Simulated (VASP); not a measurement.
# Ba2CuTeO6 (I4/m) in VASP: single point with r2SCAN

Aim: the single point of Ba2CuTeO6 with r2SCAN.

Everything below comes from runs of VASP 6.6.1. Logs are shortened: lines on timing, memory, paths and dates and some standing lists are left out, and cuts for length are marked.

## (1) The cell of the first run

The structure is tetragonal, space group I4/m (No. 87). Conventional cell: a = 5.631 Å, b = 5.631 Å, c = 8.705 Å, α = 90.00°, β = 90.00°, γ = 90.00°. Cu (site symmetry 4/m) has 6 O at 2.02 to 2.45 Å within 2.7 Å. O (site symmetry m) has 1 Te at 1.96 Å and 1 Cu at 2.02 Å within 2.6 Å. O (site symmetry 4) has 1 Te at 1.91 Å and 1 Cu at 2.45 Å within 2.5 Å. Te (site symmetry 4/m) has 6 O at 1.91 to 1.96 Å within 2.5 Å. Ba (site symmetry -4) has 12 O at 2.83 to 3.00 Å and 4 Cu at 3.56 Å and 4 Te at 3.56 Å within 3.7 Å.

## (2) Single point, r2SCAN

File POSCAR:

```
Ba2CuTeO6
1.0
   -2.8153066300      2.8153066300      4.3524621400
    2.8153066300     -2.8153066300      4.3524621400
    2.8153066300      2.8153066300     -4.3524621400
Cu O Te Ba
1 6 1 2
Direct
    0.0000000000      0.0000000000      0.0000000000
    0.2440000000      0.2630000000      0.5070000000
    0.2630000000      0.7560000000      0.0190000000
    0.7560000000      0.7370000000      0.4930000000
    0.7370000000      0.2440000000      0.9810000000
    0.2810000000      0.2810000000      0.0000000000
    0.7190000000      0.7190000000      0.0000000000
    0.5000000000      0.5000000000      0.0000000000
    0.7500000000      0.2500000000      0.5000000000
    0.2500000000      0.7500000000      0.5000000000
```

File INCAR.step1:

```
PREC = Accurate
ENCUT = 520
ISMEAR = -1
SIGMA = 0.096
LREAL = F
LASPH = T
NELM = 80
NBANDS = 48
GGA = PE
ALGO = Normal
EDIFF = 1E-4
LWAVE = T
LCHARG = F
```

File INCAR.step2:

```
PREC = Accurate
ENCUT = 520
EDIFF = 1E-6
ISMEAR = -1
SIGMA = 0.096
LREAL = F
LASPH = T
NELM = 80
ALGO = Normal
ISIF = 2
LWAVE = F
LCHARG = F
METAGGA = R2SCAN
LMIXTAU = T
NBANDS = 48
ISTART = 1
```

File KPOINTS:

```
Automatic mesh
0
Gamma
  5 5 5
```

Potentials or basis: VASP PAW PBE potentials, release 64 (Cu, O, Te, Ba_sv).

Command:

```sh
$ cat potpaw_PBE.64/Cu/POTCAR potpaw_PBE.64/O/POTCAR potpaw_PBE.64/Te/POTCAR potpaw_PBE.64/Ba_sv/POTCAR > POTCAR
$ cp INCAR.step1 INCAR
$ mpirun -np 1 vasp_std > vasp.out
$ cp INCAR.step2 INCAR
$ mpirun -np 1 vasp_std > vasp.out
```

OUTCAR:

```text
PREC = Accurate
   ENCUT = 520
   EDIFF = 1E-6
   ISMEAR = -1
   LREAL = F
   LASPH = T
   NELM = 80
   ISIF = 2
   METAGGA = R2SCAN
   ISTART = 1

 ion  position               nearest neighbor table
   1  0.000  0.000  0.000-   2 2.02   3 2.02   5 2.02   4 2.02   9 3.56  10 3.56   9 3.56  10 3.56
                             9 3.56  10 3.56  10 3.56   9 3.56
   2  0.244  0.263  0.507-   8 1.96   1 2.02  10 2.90   9 2.90   9 3.00  10 3.00
   3  0.263  0.756  0.019-   8 1.96   1 2.02   9 2.90  10 2.90  10 3.00   9 3.00
   4  0.756  0.737  0.493-   8 1.96   1 2.02   9 2.90  10 2.90   9 3.00  10 3.00
   5  0.737  0.244  0.981-   8 1.96   1 2.02   9 2.90  10 2.90  10 3.00   9 3.00
   6  0.281  0.281  0.000-   8 1.91   9 2.83  10 2.83  10 2.83   9 2.83
   7  0.719  0.719  0.000-   8 1.91   9 2.83  10 2.83   9 2.83  10 2.83
   8  0.500  0.500  0.000-   6 1.91   7 1.91   4 1.96   5 1.96   2 1.96   3 1.96  10 3.56   9 3.56
                            10 3.56   9 3.56   9 3.56  10 3.56   9 3.56  10 3.56
   9  0.750  0.250  0.500-   6 2.83   7 2.83   6 2.83   7 2.83   5 2.90   2 2.90   3 2.90   4 2.90
                             3 3.00   4 3.00   5 3.00   2 3.00   8 3.56   8 3.56   1 3.56   1 3.56
  10  0.250  0.750  0.500-   6 2.83   7 2.83   6 2.83   7 2.83   5 2.90   2 2.90   3 2.90   4 2.90
                             4 3.00   3 3.00   2 3.00   5 3.00   1 3.56   8 3.56   8 3.56   1 3.56

  LATTYP: Found a body centered tetragonal cell.
 ALAT       =     5.6306132600
 C/A-ratio  =     1.5459993216

  Lattice vectors:

 A1 = (  -2.8153066300,   2.8153066300,   4.3524621400)
 A2 = (   2.8153066300,  -2.8153066300,   4.3524621400)
 A3 = (   2.8153066300,   2.8153066300,  -4.3524621400)

Analysis of symmetry for initial positions (statically):
=====================================================================
 Subroutine PRICEL returns:
 Original cell was already a primitive cell.

 Routine SETGRP: Setting up the symmetry group for a
 body centered tetragonal supercell.

 Subroutine GETGRP returns: Found  8 space group operations
 (whereof  8 operations were pure point group operations)
 out of a pool of 16 trial point group operations.

The static configuration has the point symmetry C_4h.

Analysis of symmetry for dynamics (positions and initial velocities):
=====================================================================
 Subroutine PRICEL returns:
 Original cell was already a primitive cell.

[... 126 lines left out ...]
   ISYM   =      2    0-nonsym 1-usesym 2-fastsym
   POTIM  = 0.5000    time-step for ionic-motion
   TEBEG  =    0.0;   TEEND  =   0.0 temperature during run
   PSTRESS=    0.0 pullay stress
   NELECT =      73.0000    total number of electrons
   NUPDOWN=      -1.0000    fix difference up-down
   EMIN   =  10.00;   EMAX   =-10.00  energy-range for DOS
   EFERMI =   0.00;   METHOD = LEGACY
   ISMEAR =    -1;   SIGMA  =   0.10  broadening in eV -4-tet -1-fermi 0-gaus
   EFERMI_NEDOS =   21; number of points for ismear=-14 and -15
   IALGO  =     38    algorithm
   IMIX   =      4    mixing-type and parameters
     AMIX     =   0.40;   BMIX     =  1.00
     AMIX_MAG =   1.60;   BMIX_MAG =  1.00
  volume/ion in A,a.u.               =      13.80        93.12
  Fermi-wavevector in a.u.,A,eV,Ry     =   1.324038  2.502068 23.852041  1.753076
  Thomas-Fermi vector in A             =   2.453602
   LORBIT       =      0    0 simple, 1 ext, 2 COOP (PROOUT), +10 PAW based schemes
   METAGGA = R2SCAN    functional components
   LHFCALC =     F    Hartree Fock is set to
   AEXX    =    0.0000 exact exchange contribution
   IVDW    =     0    specifies the selected vdW correction
   LEPSILON=     F    determine dielectric tensor
   LRPA    =     F    only Hartree local field effects (RPA)
 non-spin polarized calculation
  energy-cutoff  :      520.00
  volume of cell :      137.99
 maximum number of plane-waves:      3744
 NGX is ok and might be reduce to    48
   NGX = 21   NGY = 21   NGZ = 21

 number of electron      73.0000005 magnetization

 Free energy of the ion-electron system (eV)
  ---------------------------------------------------
  ext. energy  EPLUGINS =         0.00000000
  ---------------------------------------------------
  free energy    TOTEN  =      -144.71747810 eV

  energy without entropy =     -144.63191345  energy(sigma->0) =     -144.67469577

 E-fermi :   3.8649     XC(G=0): -11.4563

 val. band max:        3.7866808102   @ k =  -0.4000   0.2000  -0.0000
 cond. band min:       3.8654212630   @ k =  -0.2000   0.2000   0.2000
 fundamental gap:      0.0787404528
 Fermi energy:         3.8649020663

 k-point     1 :       0.0000    0.0000    0.0000
  band No.  band energies     occupation
      1     -22.3644      2.00000
      2     -22.1324      2.00000
      3     -16.6742      2.00000
      4     -14.9122      2.00000
      5     -14.7005      2.00000
      6     -14.7005      2.00000
[... 1060 lines left out ...]
     47      12.6667      0.00000
     48      13.1489      0.00000

------------------------ aborting loop because EDIFF is reached ----------------------------------------

  FORCE on cell =-STRESS in cart. coord.  units (eV):
  Direction    XX          YY          ZZ          XY          YZ          ZX
  --------------------------------------------------------------------------------------
  -------------------------------------------------------------------------------------
  Total       -0.6887345     -0.6887345      0.5804739     -0.0000101      0.0000000      0.0000000
  in kB       -7.9967964     -7.9967964      6.7397983     -0.0001174      0.0000000      0.0000000
  external PRESSURE =      -3.0845982 kB  Pullay stress =       0.0000000 kB

 VOLUME and BASIS-vectors are now :
 -----------------------------------------------------------------------------
  energy-cutoff  :      520.00
  volume of cell :      137.99
      direct lattice vectors                 reciprocal lattice vectors
    -2.815306630  2.815306630  4.352462140     0.000000000  0.177600548  0.114877507
     2.815306630 -2.815306630  4.352462140     0.177600548  0.000000000  0.114877507
     2.815306630  2.815306630 -4.352462140     0.177600548  0.177600548  0.000000000

 POSITION                                       TOTAL-FORCE (eV/Angst)
 -----------------------------------------------------------------------------------
      0.00000      0.00000      0.00000         0.000000      0.000000      0.000000
      1.48085      1.37387      0.00000        -0.081248     -0.017747      0.000000
      1.44144     -1.33446      4.35246         0.017747     -0.081248      0.000000
      1.33446      1.44144      4.35246         0.081248      0.017747      0.000000
      1.37387      4.14976      0.00000        -0.017747      0.081248      0.000000
      0.00000      0.00000      2.44608         0.000000      0.000000     -0.181138
      0.00000      0.00000      6.25884         0.000000      0.000000      0.181138
      0.00000      0.00000      4.35246         0.000000      0.000000      0.000000
      0.00000      2.81531      2.17623         0.000000      0.000000      0.000000
      2.81531      0.00000      2.17623         0.000000      0.000000      0.000000
 -----------------------------------------------------------------------------------
    total drift:                               -0.000000     -0.000000      0.000000

  FREE ENERGIE OF THE ION-ELECTRON SYSTEM (eV)
  ---------------------------------------------------
  free  energy   TOTEN  =      -144.7174780972 eV

  energy  without entropy=     -144.6319134473  energy(sigma->0) =     -144.67469577
```

OUTCAR.step1:

```text
PREC = Accurate
   ENCUT = 520
   ISMEAR = -1
   LREAL = F
   LASPH = T
[... 1321 lines left out ...]
      0.00000      0.00000      6.25884        -0.000000     -0.000000      0.732893
      0.00000      0.00000      4.35246        -0.000000      0.000000      0.000000
      0.00000      2.81531      2.17623        -0.000000      0.000000     -0.000000
      2.81531      0.00000      2.17623        -0.000000      0.000000     -0.000000
 -----------------------------------------------------------------------------------
    total drift:                               -0.000000     -0.000000      0.000000

  FREE ENERGIE OF THE ION-ELECTRON SYSTEM (eV)
  ---------------------------------------------------
  free  energy   TOTEN  =       -57.7460326319 eV

  energy  without entropy=      -57.6465636598  energy(sigma->0) =      -57.69629815
```

Run time: 15 min. Hardware: 1 thread of Intel Xeon 8481C, shared host; peak memory 0.44 GiB.

Results:

```yaml
Free_energy: -144.7175 eV
Pressure: -0.3 GPa
Largest_force: 0.181 eV/Å
Band_gap_on_the_k_mesh: zero (an odd number of electrons rules out a gap without spin polarisation)
```

Forces on the atoms (eV/Å):
```
Cu   0.000  0.000  0.000
O   -0.081 -0.018  0.000
O    0.018 -0.081  0.000
O    0.081  0.018  0.000
O   -0.018  0.081  0.000
O    0.000  0.000 -0.181
O    0.000  0.000  0.181
Te   0.000  0.000  0.000
Ba   0.000  0.000  0.000
Ba   0.000  0.000  0.000
```

Caveat: the PAW data sets were made with another functional, which shifts forces and pressure a little; spin-orbit coupling is left out, which moves the levels of the heavy elements; an odd number of electrons without spin polarisation forces a metal; a magnetic or distorted state may lie lower; semilocal functionals often make such compounds metallic where correlation or magnetic order opens a gap, which also shifts bond lengths.

The gap in the log of VASP goes by the Fermi energy; the results here count the filled bands.